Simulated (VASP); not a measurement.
# Lattice of FeClO across functionals and dispersion corrections, part 3 of 4

Aim: relax FeClO at several levels and hold each cell against experiment. The start is a cell from a database of measured crystal structures.

VASP 6.6.1, plane waves and PAW; the level of theory is named at each step.

Still holding for the runs below: The magnetic state follows from one typed start and may not be the lowest.

So far. Step 2 (Relaxation with PBEsol): It ends with a largest force of 0.006 eV/Å and a pressure of 0.04 GPa. The volume lies -3.4 % from that of the database's start, which holds the thermal and zero-point expansion of its experiment. The conventional cell has a = 3.205, b = 3.779 and c = 7.877 Å. The largest moment is 3.29 μB. Step 3 (Relaxation with LDA): It ends at 13.29 Å³/atom, -19.3 % from the start, with -0.03 GPa left. The conventional cell has a = 3.073, b = 3.651 and c = 7.104 Å.

**4. Relaxation with PBE**

This step: PBE, spin-polarised from a ferromagnetic start; plane waves and PAW (Fe, Cl, O) (VASP 6.6.1).

PBE, the usual starting point, adds the gradient of the density.

INCAR reads:

```
SYSTEM = FeClO
PREC = Accurate
ENCUT = 560
EDIFF = 1E-06
NELM = 100
ISMEAR = -1
SIGMA = 0.05
LREAL = .FALSE.
ALGO = Normal
GGA = PE
NBANDS = 34
ISPIN = 2
MAGMOM = 3 3 0 0 0 0
LASPH = .TRUE.
LMAXMIX = 4
LORBIT = 11
LWAVE = .FALSE.
LCHARG = .FALSE.
KPAR = 2
IBRION = 2
NSW = 60
ISIF = 3
EDIFFG = -0.01
```

POSCAR reads:

```
FeClO
1.0
    3.3020000000      0.0000000000      0.0000000000
    0.0000000000      3.7800000000      0.0000000000
    0.0000000000      0.0000000000      7.9170000000
Fe Cl O
2 2 2
Direct
    0.5000000000      0.0000000000      0.1156800000
    0.0000000000      0.5000000000      0.8843200000
    0.0000000000      0.0000000000      0.3300300000
    0.5000000000      0.5000000000      0.6699700000
    0.0000000000      0.0000000000      0.9516800000
    0.5000000000      0.5000000000      0.0483200000
```

KPOINTS reads:

```
Automatic mesh
0
Gamma
7 6 3
0 0 0
```

The projector-augmented-wave data sets are Fe, Cl and O (PBE family, release 64).

On the command line:

```console
$ mpirun -np 2 vasp_std
```

Log:

```text
[banner, memory and clock lines left out]
running    2 mpi-ranks, on    1 nodes
[...]
LDA part: xc-table for (Slater+PW92), standard interpolation
 POSCAR, INCAR and KPOINTS ok, starting setup
[...]
entering main loop
       N       E                     dE             d eps       ncg     rms          rms(c)
DAV:   1     0.407276029844E+03    0.40728E+03   -0.18793E+04  4352   0.131E+03
DAV:   2     0.140231669581E+02   -0.39325E+03   -0.36142E+03  4464   0.325E+02
DAV:   3    -0.426489555156E+02   -0.56672E+02   -0.53739E+02  5270   0.137E+02
DAV:   4    -0.449466878517E+02   -0.22977E+01   -0.22827E+01  5432   0.306E+01
[...]
DAV:  18    -0.355616901760E+02    0.31945E-05   -0.12163E-05  6348   0.609E-02    0.128E-02
DAV:  19    -0.355616913039E+02   -0.11279E-05   -0.34080E-06  4016   0.147E-02    0.142E-02
DAV:  20    -0.355616915085E+02   -0.20457E-06   -0.25602E-07  2470   0.641E-03
   1 F= -.35561692E+02 E0= -.35539501E+02  d E =-.355617E+02  mag=     8.9955
[... from here on, the cycles between the ionic steps are left out ...]
   2 F= -.35583617E+02 E0= -.35564039E+02  d E =-.219253E-01  mag=     9.2348
   3 F= -.35584584E+02 E0= -.35564641E+02  d E =-.228927E-01  mag=     9.1984
   5 F= -.35605151E+02 E0= -.35585384E+02  d E =-.205668E-01  mag=     9.0666
   7 F= -.35606781E+02 E0= -.35586585E+02  d E =-.221970E-01  mag=     9.0139
   9 F= -.35613030E+02 E0= -.35591489E+02  d E =-.624867E-02  mag=     8.8410
  11 F= -.35618401E+02 E0= -.35596454E+02  d E =-.537114E-02  mag=     8.6424
  13 F= -.35620756E+02 E0= -.35599006E+02  d E =-.235494E-02  mag=     8.6736
  15 F= -.35620883E+02 E0= -.35599199E+02  d E =-.248213E-02  mag=     8.6811
  17 F= -.35625396E+02 E0= -.35603829E+02  d E =-.451265E-02  mag=     8.7107
  19 F= -.35628977E+02 E0= -.35607585E+02  d E =-.153669E-02  mag=     8.7947
  21 F= -.35631312E+02 E0= -.35610032E+02  d E =-.126606E-02  mag=     8.8681
  23 F= -.35631294E+02 E0= -.35609997E+02  d E =-.124843E-02  mag=     8.8681
  25 F= -.35631318E+02 E0= -.35610023E+02  d E =-.127234E-02  mag=     8.8668
  26 F= -.35631334E+02 E0= -.35609961E+02  d E =-.157734E-04  mag=     8.8593
  27 F= -.35631360E+02 E0= -.35610036E+02  d E =-.414802E-04  mag=     8.8645
[...]
reached required accuracy - stopping structural energy minimisation
```

Wall time 14 min (2 MPI ranks of Intel Xeon 6975P-C (Granite Rapids), shared host); peak memory 0.76 GiB.

OUTCAR, selected parts (step 4):

```text
  Total        0.0291060     -0.0177273     -0.0010170      0.0000000      0.0000000      0.0000000
  in kB        0.4320335     -0.2631341     -0.0150963      0.0000000      0.0000000      0.0000000
  external PRESSURE =       0.0512677 kB  Pullay stress =       0.0000000 kB

 POSITION                                       TOTAL-FORCE (eV/Angst)
 -----------------------------------------------------------------------------------
      1.65002      0.00000      0.90024         0.000000      0.000000     -0.000877
      0.00000      1.90490      7.68507         0.000000      0.000000      0.000877
      0.00000      0.00000      2.60668         0.000000      0.000000     -0.003155
      1.65002      1.90490      5.97863         0.000000      0.000000      0.003155
      0.00000      0.00000      8.12186         0.000000      0.000000     -0.004018
      1.65002      1.90490      0.46345         0.000000      0.000000      0.004018
 -----------------------------------------------------------------------------------
    total drift:                                0.000000      0.000000      0.000000

  FREE ENERGIE OF THE ION-ELECTRON SYSTEM (eV)
  ---------------------------------------------------
  free  energy   TOTEN  =       -35.6313596449 eV

  energy  without entropy=      -35.5887130060  energy(sigma->0) =      -35.61003633

 magnetization (x)
# of ion       s       p       d       tot
------------------------------------------
    1        0.025   0.035   3.638   3.697
    2        0.025   0.035   3.638   3.697
    3        0.010   0.229   0.000   0.238
    4        0.010   0.229   0.000   0.238
    5        0.023   0.273   0.000   0.296
    6        0.023   0.273   0.000   0.296
--------------------------------------------------
tot          0.115   1.074   7.276   8.464

[... 2 parts as in an earlier step ...]

[... 2 further parts left out ...]
[key lines of the parts left out:]
E-fermi :   1.3879
```

The bonds form layers, held to each other by dispersion, which PBE lacks, so the spacing between them is unreliable.

Relaxation path (22 of 27):

| step | energy less that of the first step (eV) | largest force (eV/Å) | pressure (GPa) | volume (Å³) |
| --- | --- | --- | --- | --- |
| 1 | 0.0000 | 0.3646 | 2.16 | 98.82 |
| 2 | -0.0219 | 0.2336 | -0.73 | 102.03 |
| 3 | -0.0229 | 0.1867 | -0.30 | 101.47 |
| 5 | -0.0435 | 0.1382 | -0.13 | 101.61 |
| 6 | -0.0299 | 0.2490 | -0.09 | 101.79 |
| 7 | -0.0451 | 0.1617 | -0.04 | 101.65 |
| 8 | -0.0505 | 0.0886 | -0.01 | 101.63 |
| 10 | -0.0538 | 0.0941 | 0.13 | 101.68 |
| 11 | -0.0567 | 0.0139 | 0.52 | 101.85 |
| 12 | -0.0583 | 0.0330 | 0.22 | 102.45 |
| 13 | -0.0591 | 0.0533 | 0.00 | 102.98 |
| 15 | -0.0592 | 0.0649 | -0.10 | 103.30 |
| 16 | -0.0608 | 0.0627 | -0.16 | 103.53 |
| 17 | -0.0637 | 0.0566 | -0.05 | 104.09 |
| 18 | -0.0657 | 0.0537 | 0.12 | 105.20 |
| 20 | -0.0684 | 0.0831 | -0.04 | 107.26 |
| 21 | -0.0696 | 0.0161 | -0.03 | 107.91 |
| 22 | -0.0696 | 0.0202 | 0.01 | 107.97 |
| 23 | -0.0696 | 0.0255 | -0.05 | 108.07 |
| 25 | -0.0696 | 0.0205 | -0.04 | 107.99 |
| 26 | -0.0696 | 0.0131 | 0.09 | 107.90 |
| 27 | -0.0697 | 0.0040 | 0.01 | 107.94 |

| conventional cell, symmetrised | before | after | change |
| --- | --- | --- | --- |
| a (Å) | 3.302 | 3.300 | -0.1 % |
| b (Å) | 3.780 | 3.810 | +0.8 % |
| c (Å) | 7.917 | 8.585 | +8.4 % |
| volume (Å³/atom) | 16.47 | 17.99 | +9.2 % |

The atoms that moved most (Å, as changes of fractional coordinates times the final cell):

| atom | dx | dy | dz | length |
| --- | --- | --- | --- | --- |
| Cl4 | 0.000 | 0.000 | 0.227 | 0.227 |
| Cl3 | 0.000 | 0.000 | -0.227 | 0.227 |
| Fe1 | 0.000 | 0.000 | -0.093 | 0.093 |
| Fe2 | 0.000 | 0.000 | 0.093 | 0.093 |
| O5 | 0.000 | 0.000 | -0.049 | 0.049 |
| O6 | 0.000 | 0.000 | 0.049 | 0.049 |

The relaxed structure:

```
Fe Cl O
1.0
     3.30003    0.00000    0.00000
     0.00000    3.80979    0.00000
     0.00000    0.00000    8.58531
Fe Cl O
2 2 2
Direct
  0.50000 0.00000 0.10486
  0.00000 0.50000 0.89514
  0.00000 0.00000 0.30362
  0.50000 0.50000 0.69638
  0.00000 0.00000 0.94602
  0.50000 0.50000 0.05398
```

Spin moment in the PAW sphere by atom:

```
atom  spin moment in the PAW sphere (μB)
 Fe1                                3.70
 Fe2                                3.70
 Cl3                                0.24
 Cl4                                0.24
  O5                                0.30
  O6                                0.30
```

It ends at 17.99 Å³/atom, +9.2 % from the start, with 0.01 GPa left. The conventional cell has a = 3.300, b = 3.810 and c = 8.585 Å. The largest moment is 3.70 μB.

**5. Relaxation with r2SCAN**

This step: r2SCAN, spin-polarised from a ferromagnetic start; plane waves and PAW (Fe, Cl, O) (VASP 6.6.1).

r2SCAN adds the kinetic-energy density, costs more than a GGA and is run with LASPH.

Changes to INCAR since step 4:

```diff
@@ -9,3 +9,4 @@
 ALGO = Normal
-GGA = PE
+METAGGA = R2SCAN
+LASPH = .TRUE.
 NBANDS = 34
@@ -13,3 +14,2 @@
 MAGMOM = 3 3 0 0 0 0
-LASPH = .TRUE.
 LMAXMIX = 4
```

POSCAR is that of step 4.

KPOINTS is that of step 4.

On the command line:

```console
$ mpirun -np 2 vasp_std
```

Log:

```text
[banner, memory and clock lines left out]
running    2 mpi-ranks, on    1 nodes
[...]
[... a notice as in an earlier step ...]

 LDA part: xc-table for (None), standard interpolation
 POSCAR, INCAR and KPOINTS ok, starting setup
[...]
entering main loop
       N       E                     dE             d eps       ncg     rms          rms(c)
DAV:   1     0.385318645454E+03    0.38532E+03   -0.19099E+04  4352   0.134E+03
DAV:   2    -0.198684554834E+02   -0.40519E+03   -0.37117E+03  4464   0.333E+02
DAV:   3    -0.782157426017E+02   -0.58347E+02   -0.55528E+02  5338   0.142E+02
DAV:   4    -0.805340853793E+02   -0.23183E+01   -0.23073E+01  5400   0.312E+01
[...]
DAV:  18    -0.608070896058E+02   -0.92119E-05   -0.90341E-05  5608   0.664E-02    0.125E-02
DAV:  19    -0.608070914351E+02   -0.18293E-05   -0.78574E-06  5280   0.181E-02    0.108E-02
DAV:  20    -0.608070909696E+02    0.46547E-06   -0.11131E-06  3526   0.331E-02
   1 F= -.60807091E+02 E0= -.60807047E+02  d E =-.608071E+02  mag=     9.9999
[... from here on, the cycles between the ionic steps are left out ...]
   2 F= -.60817019E+02 E0= -.60816993E+02  d E =-.992790E-02  mag=     9.9999
   3 F= -.60817057E+02 E0= -.60817031E+02  d E =-.996653E-02  mag=     9.9999
   5 F= -.60824567E+02 E0= -.60824542E+02  d E =-.750949E-02  mag=     9.9999
   7 F= -.60825318E+02 E0= -.60825293E+02  d E =-.736994E-03  mag=     9.9999
   9 F= -.60826462E+02 E0= -.60826435E+02  d E =-.462157E-03  mag=     9.9999
  11 F= -.60827076E+02 E0= -.60827047E+02  d E =-.297267E-03  mag=     9.9999
  13 F= -.60827329E+02 E0= -.60827300E+02  d E =-.550228E-03  mag=     9.9999
  15 F= -.60828024E+02 E0= -.60827995E+02  d E =-.694538E-03  mag=     9.9999
  17 F= -.60828642E+02 E0= -.60828612E+02  d E =-.618550E-03  mag=     9.9999
  19 F= -.60829082E+02 E0= -.60829055E+02  d E =-.440050E-03  mag=     9.9999
  21 F= -.60829139E+02 E0= -.60829112E+02  d E =-.496940E-03  mag=     9.9999
  23 F= -.60829205E+02 E0= -.60829178E+02  d E =-.690605E-04  mag=     9.9999
  24 F= -.60829219E+02 E0= -.60829191E+02  d E =-.825676E-04  mag=     9.9999
[...]
reached required accuracy - stopping structural energy minimisation
```

It took 42 min on 2 MPI ranks; peak memory 0.78 GiB; 75 min of CPU time.

Parts of OUTCAR (step 5):

```text
  Total        0.0297041     -0.0059533      0.0113290      0.0000000      0.0000000      0.0000000
  in kB        0.4674648     -0.0936894      0.1782887      0.0000000      0.0000000      0.0000000
  external PRESSURE =       0.1840214 kB  Pullay stress =       0.0000000 kB

 POSITION                                       TOTAL-FORCE (eV/Angst)
 -----------------------------------------------------------------------------------
      1.63821      0.00000      0.88944         0.000000      0.000000     -0.006177
      0.00000      1.92626      7.17609         0.000000      0.000000      0.006177
      0.00000      0.00000      2.60863         0.000000      0.000000     -0.009659
      1.63821      1.92626      5.45691         0.000000      0.000000      0.009659
      0.00000      0.00000      7.67753         0.000000      0.000000     -0.005867
      1.63821      1.92626      0.38800         0.000000      0.000000      0.005867
 -----------------------------------------------------------------------------------
    total drift:                                0.000000      0.000000      0.000000

  FREE ENERGIE OF THE ION-ELECTRON SYSTEM (eV)
  ---------------------------------------------------
  free  energy   TOTEN  =       -60.8292185016 eV

  energy  without entropy=      -60.8291644964  energy(sigma->0) =      -60.82919150

 magnetization (x)
# of ion       s       p       d       tot
------------------------------------------
    1        0.026   0.030   4.058   4.113
    2        0.026   0.030   4.058   4.113
    3        0.012   0.227   0.000   0.239
    4        0.012   0.227   0.000   0.239
    5        0.030   0.434   0.000   0.464
    6        0.030   0.434   0.000   0.464
--------------------------------------------------
tot          0.135   1.381   8.116   9.632

[... 2 parts as in an earlier step ...]

[... 2 further parts left out ...]
[key lines of the parts left out:]
E-fermi :   1.6464
```

The gap is read on the k-mesh alone, so it is an upper bound where the band edges lie off the mesh. The bonds form layers, held to each other by dispersion, which r2SCAN holds only at short range, so the spacing between them may come out too wide. Direct gaps are counted within one spin. The valence top and the conduction bottom belong to opposite spins.

Relaxation path (22 of 24):

```csv
step,energy less that of the first step (eV),largest force (eV/Å),pressure (GPa),volume (Å³)
1,0.0000,0.1425,1.08,98.82
2,-0.0099,0.1803,-0.71,100.41
3,-0.0100,0.1798,-0.61,100.32
4,-0.0166,0.0844,-0.17,100.10
5,-0.0175,0.0493,0.12,99.99
6,-0.0175,0.0531,0.12,99.98
8,-0.0189,0.0822,-0.21,100.50
9,-0.0194,0.0567,-0.03,100.46
10,-0.0197,0.0207,0.23,100.40
11,-0.0200,0.0246,0.11,100.57
12,-0.0202,0.0403,0.03,100.76
13,-0.0202,0.0477,0.04,100.86
14,-0.0207,0.0517,-0.06,101.03
15,-0.0209,0.0561,-0.11,101.23
16,-0.0214,0.0360,0.10,101.24
17,-0.0216,0.0220,0.25,101.25
19,-0.0220,0.0113,0.12,101.58
20,-0.0220,0.0394,0.01,101.87
21,-0.0220,0.0258,0.06,101.73
22,-0.0220,0.0239,0.04,101.70
23,-0.0221,0.0104,0.03,101.78
24,-0.0221,0.0097,0.02,101.81
```

```
conventional cell, symmetrised  before  after  change
                         a (Å)   3.302  3.276  -0.8 %
                         b (Å)   3.780  3.853  +1.9 %
                         c (Å)   7.917  8.066  +1.9 %
              volume (Å³/atom)   16.47  16.97  +3.0 %
```

The atoms that moved most (Å, as changes of fractional coordinates times the final cell):

| atom | dx | dy | dz | length |
| --- | --- | --- | --- | --- |
| Cl4 | 0.000 | 0.000 | 0.053 | 0.053 |
| Cl3 | 0.000 | 0.000 | -0.053 | 0.053 |
| Fe1 | 0.000 | 0.000 | -0.044 | 0.044 |
| Fe2 | 0.000 | 0.000 | 0.044 | 0.044 |

Final coordinates:

```cif
data_structure
_symmetry_space_group_name_H-M 'P 1'
_symmetry_Int_Tables_number 1
_cell_length_a 3.2764
_cell_length_b 3.8525
_cell_length_c 8.0655
_cell_angle_alpha 90.000
_cell_angle_beta 90.000
_cell_angle_gamma 90.000
_cell_volume 101.81
loop_
_atom_site_label
_atom_site_type_symbol
_atom_site_fract_x
_atom_site_fract_y
_atom_site_fract_z
_atom_site_occupancy
Fe1 Fe 0.50000 0.00000 0.11028 1
Fe2 Fe 0.00000 0.50000 0.88972 1
Cl3 Cl 0.00000 0.00000 0.32343 1
Cl4 Cl 0.50000 0.50000 0.67657 1
O5 O 0.00000 0.00000 0.95189 1
O6 O 0.50000 0.50000 0.04811 1
```

It ends at 16.97 Å³/atom, +3.0 % from the start, with 0.02 GPa left. The conventional cell has a = 3.276, b = 3.853 and c = 8.066 Å. The largest moment is 4.11 μB.

(Continued in part 4 of 4.)

[Lines on the potential files, build, host, timing and source positions are cut from VASP's logs without a mark.]

[Logs are printed without paths, hosts, clocks, repeated set-up lines and the standing remarks that a program may print on its own settings, such as how far it seeks lower states.]

[Hosts, paths, dates, database ids (printed as entryN), source tags and the programs' standing remarks are cut or masked in the printed files.]

[A measured line is paired with the nearest computed mode of its activity, which favours agreement.]

[In band tables of VASP the shares of atoms and orbitals are scaled to a sum of 1 inside the atoms' spheres.]
